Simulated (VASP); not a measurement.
# Settings for ZnS: surface energy

ZnS, slab, 16 atoms in the cell. PBE; PAW potentials Zn, S (PBE set). VASP 6.6.1.

Wanted: surface energy within 0.02 J/m²; top spacing change within 0.8 % of the bulk spacing; face levels within 0.05 eV.

Crystal: ZnS, P6_3mc; Vacuum (Å): 12; k-point spacing in the plane (1/Å): 0.35; Face: (1 0 0).

Face levels: vacuum level at each face, counted from the middle of the gap.

The series start from free planes on each face: 2; EDIFFG: -0.02; SCF threshold EDIFF (eV): 1e-6; ionic algorithm: IBRION 2; LREAL: .FALSE.; Cutoff ENCUT (eV): 360; atomic planes: 6. Each series keeps the choices made before it, and each single choice may use up half of a tolerance. Times cover all steps of a run.

## Free planes on each face

| Free planes on each face | Surface energy (J/m²) | Top spacing change (% of the bulk spacing) | Face levels, largest deviation (eV) | Time (s) |
|---|---|---|---|---|
| 1 | 0.394 | -21.55 | 0.030 | 161 |
| 2 | 0.378 | -21.13 | 0.033 | 229 |
| 3 | 0.373 | -21.21 | 0.000 | 210 |
| 9 (reference) | 0.373 | -21.21 | 0.000 | 218 |

Chosen: 3, the loosest value from which every tighter one stays within half of the tolerance.

## EDIFFG

| EDIFFG | Surface energy (J/m²) | Top spacing change (% of the bulk spacing) | Face levels, largest deviation (eV) | Time (s) |
|---|---|---|---|---|
| -0.1 | 0.375 | -19.67 | 0.018 | 169 |
| -0.05 | 0.373 | -20.49 | 0.020 | 194 |
| -0.02 | 0.373 | -21.21 | 0.005 | 210 |
| -0.01 | 0.373 | -20.99 | 0.000 | 222 |
| -0.005 (reference) | 0.373 | -20.91 | 0.000 | 227 |

Chosen: -0.02.

## SCF threshold EDIFF (eV)

| SCF threshold EDIFF (eV) | Surface energy (J/m²) | Top spacing change (% of the bulk spacing) | Face levels, largest deviation (eV) | Time (s) |
|---|---|---|---|---|
| 0.0001 | 0.373 | -21.07 | 0.007 | 122 |
| 1e-5 | 0.373 | -21.23 | 0.003 | 153 |
| 1e-6 | 0.373 | -21.21 | 0.001 | 210 |
| 1e-7 (reference) | 0.373 | -21.23 | 0.000 | 272 |

Chosen: 0.0001.

## Ionic algorithm

| Ionic algorithm | Surface energy (J/m²) | Top spacing change (% of the bulk spacing) | Face levels, largest deviation (eV) | Time (s) |
|---|---|---|---|---|
| IBRION 2 | 0.373 | -21.07 | 0.000 | 122 |
| IBRION 1 | 0.373 | -21.07 | 0.003 | 97 |
| IBRION 1, MAXMIX 40 | 0.373 | -21.48 | 0.009 | 102 |
| IBRION 2, POTIM 0.2 | 0.373 | -21.25 | 0.002 | 145 |
| IBRION 3 | 0.373 | -20.74 | 0.012 | 121 |

Chosen: IBRION 1; it saves 24.6 s of 122, so IBRION 2 would do nearly as well.

## LREAL

| LREAL | Surface energy (J/m²) | Top spacing change (% of the bulk spacing) | Face levels, largest deviation (eV) | Time (s) |
|---|---|---|---|---|
| .FALSE. | 0.373 | -21.07 | 0.000 | 97 |
| Auto | 0.373 | -21.06 | 0.001 | 118 |

Chosen: .FALSE.; no other choice that stays within half of the tolerance saves 30 % of the time.

## Cutoff ENCUT (eV)

| Cutoff ENCUT (eV) | Surface energy (J/m²) | Top spacing change (% of the bulk spacing) | Face levels, largest deviation (eV) | Time (s) |
|---|---|---|---|---|
| 280 | 0.372 | -21.02 | 0.000 | 69 |
| 320 | 0.373 | -21.21 | 0.002 | 89 |
| 360 | 0.373 | -21.07 | 0.001 | 97 |
| 410 (reference) | 0.373 | -21.04 | 0.000 | 124 |

Chosen: 280.

## Atomic planes

| Atomic planes | Surface energy (J/m²) | Top spacing change (% of the bulk spacing) | Face levels, largest deviation (eV) | Time (s) |
|---|---|---|---|---|
| 4 | 0.358 | -22.42 | 0.094 | 42 |
| 6 | 0.372 | -21.02 | 0.055 | 69 |
| 8 | 0.377 | -20.45 | 0.025 | 136 |
| 10 (reference) | 0.377 | -20.39 | 0.000 | 205 |

Chosen: 8.

## All choices together

| Input | Surface energy (J/m²) | Top spacing change (% of the bulk spacing) | Face levels, largest deviation (eV) | Time (s) |
|---|---|---|---|---|
| program defaults, thin vacuum, coarse mesh (naive) | 0.384 | -20.77 | 0.084 | 38 |
| chosen settings | 0.377 | -20.45 | 0.035 | 136 |
| reference settings throughout | 0.376 | -20.62 | 0.000 | 1162 |

The tolerance is met.

Values of the reference run: Face levels: 4.927, 4.927 eV.

## The input

INCAR.step1:
```
PREC = Accurate
ENCUT = 280
EDIFF = 1E-4
ISMEAR = 0
SIGMA = 0.05
LREAL = F
LASPH = T
ALGO = Normal
NELM = 120
LWAVE = F
LCHARG = F
GGA = PE
KPAR = 8
```

INCAR.step2, as INCAR.step1 but for:
```
- KPAR = 8
```

INCAR.step3, as INCAR.step2 but for:
```
+ LVHAR = T
+ LVACPOTAV = T
+ LDIPOL = T
+ IDIPOL = 3
+ DIPOL = 0.5 0.5 0.5
+ IBRION = 1
+ NSW = 80
+ EDIFFG = -0.02
+ ISIF = 2
```

KPOINTS.step1:
```
Automatic mesh
0
Gamma
  5 3 16
  0 0 0
```

KPOINTS.step2:
```
Automatic mesh
0
Gamma
  5 3 1
  0 0 0
```

POSCAR.step1:
```
ZnS
1.0
    3.8440143987      0.0000000000      0.0000000000
    0.0000000000      6.3031835798      0.0000000000
    1.9220071994      0.0000000000      3.3290141218
Zn S
2 2
Direct
    0.6666666700      0.5000000000      0.6666666700
    0.3333333300      0.0000000000      0.3333333300
    0.6666666700      0.8744788021      0.6666666700
    0.3333333300      0.3744788021      0.3333333300
```

POSCAR.step2:
```
ZnS
1.0
    3.8440143987      0.0000000000      0.0000000000
    0.0000000000      6.3031835798      0.0000000000
    0.0000000000      0.0000000000     23.0967137637
Zn S
8 8
Direct
    0.0000000050      0.5000000000      0.3078217737
    0.4999999950      0.0000000000      0.2597772160
    0.5000000050      0.5000000000      0.4519554438
    0.9999999950      0.0000000000      0.4039108861
    0.0000000050      0.5000000000      0.5960891139
    0.4999999950      0.0000000000      0.5480445562
    0.5000000050      0.5000000000      0.7402227840
    0.9999999950      0.0000000000      0.6921782263
    0.0000000050      0.8744788021      0.3078217737
    0.4999999950      0.3744788021      0.2597772160
    0.5000000050      0.8744788021      0.4519554438
    0.9999999950      0.3744788021      0.4039108861
    0.0000000050      0.8744788021      0.5960891139
    0.4999999950      0.3744788021      0.5480445562
    0.5000000050      0.8744788021      0.7402227840
    0.9999999950      0.3744788021      0.6921782263
```

POSCAR.step3:
```
ZnS
1.0
    3.8440143987      0.0000000000      0.0000000000
    0.0000000000      6.3031835798      0.0000000000
    0.0000000000      0.0000000000     23.0967137637
Zn S
8 8
Selective dynamics
Direct
    0.0000000050      0.5000000000      0.3078217737  T T T
    0.4999999950      0.0000000000      0.2597772160  T T T
    0.5000000050      0.5000000000      0.4519554438  F F F
    0.9999999950      0.0000000000      0.4039108861  T T T
    0.0000000050      0.5000000000      0.5960891139  T T T
    0.4999999950      0.0000000000      0.5480445562  F F F
    0.5000000050      0.5000000000      0.7402227840  T T T
    0.9999999950      0.0000000000      0.6921782263  T T T
    0.0000000050      0.8744788021      0.3078217737  T T T
    0.4999999950      0.3744788021      0.2597772160  T T T
    0.5000000050      0.8744788021      0.4519554438  F F F
    0.9999999950      0.3744788021      0.4039108861  T T T
    0.0000000050      0.8744788021      0.5960891139  T T T
    0.4999999950      0.3744788021      0.5480445562  F F F
    0.5000000050      0.8744788021      0.7402227840  T T T
    0.9999999950      0.3744788021      0.6921782263  T T T
```

Commands (each step's output is kept before the next begins):
```
cat potpaw_PBE.64/Zn/POTCAR potpaw_PBE.64/S/POTCAR > POTCAR
cp INCAR.step1 INCAR
cp KPOINTS.step1 KPOINTS
cp POSCAR.step1 POSCAR
mpirun -np 8 vasp_std > vasp.out
rm WAVECAR CHG
cp INCAR.step2 INCAR
cp KPOINTS.step2 KPOINTS
cp POSCAR.step2 POSCAR
mpirun -np 8 vasp_std > vasp.out
rm WAVECAR CHG
cp INCAR.step3 INCAR
cp POSCAR.step3 POSCAR
mpirun -np 8 vasp_std > vasp.out
```

Limits: The face is cut as in the bulk; no reconstruction is tried.

The chosen input took VASP 6.6.1 136 s on 8 cores (AMD EPYC 9R45 (Zen 5)), a shared host.

## An input that fails: too few ionic steps

It gives no converged result.

Changes against the starting input:
```
(step 3)
- NSW = 80
+ NSW = 2
```
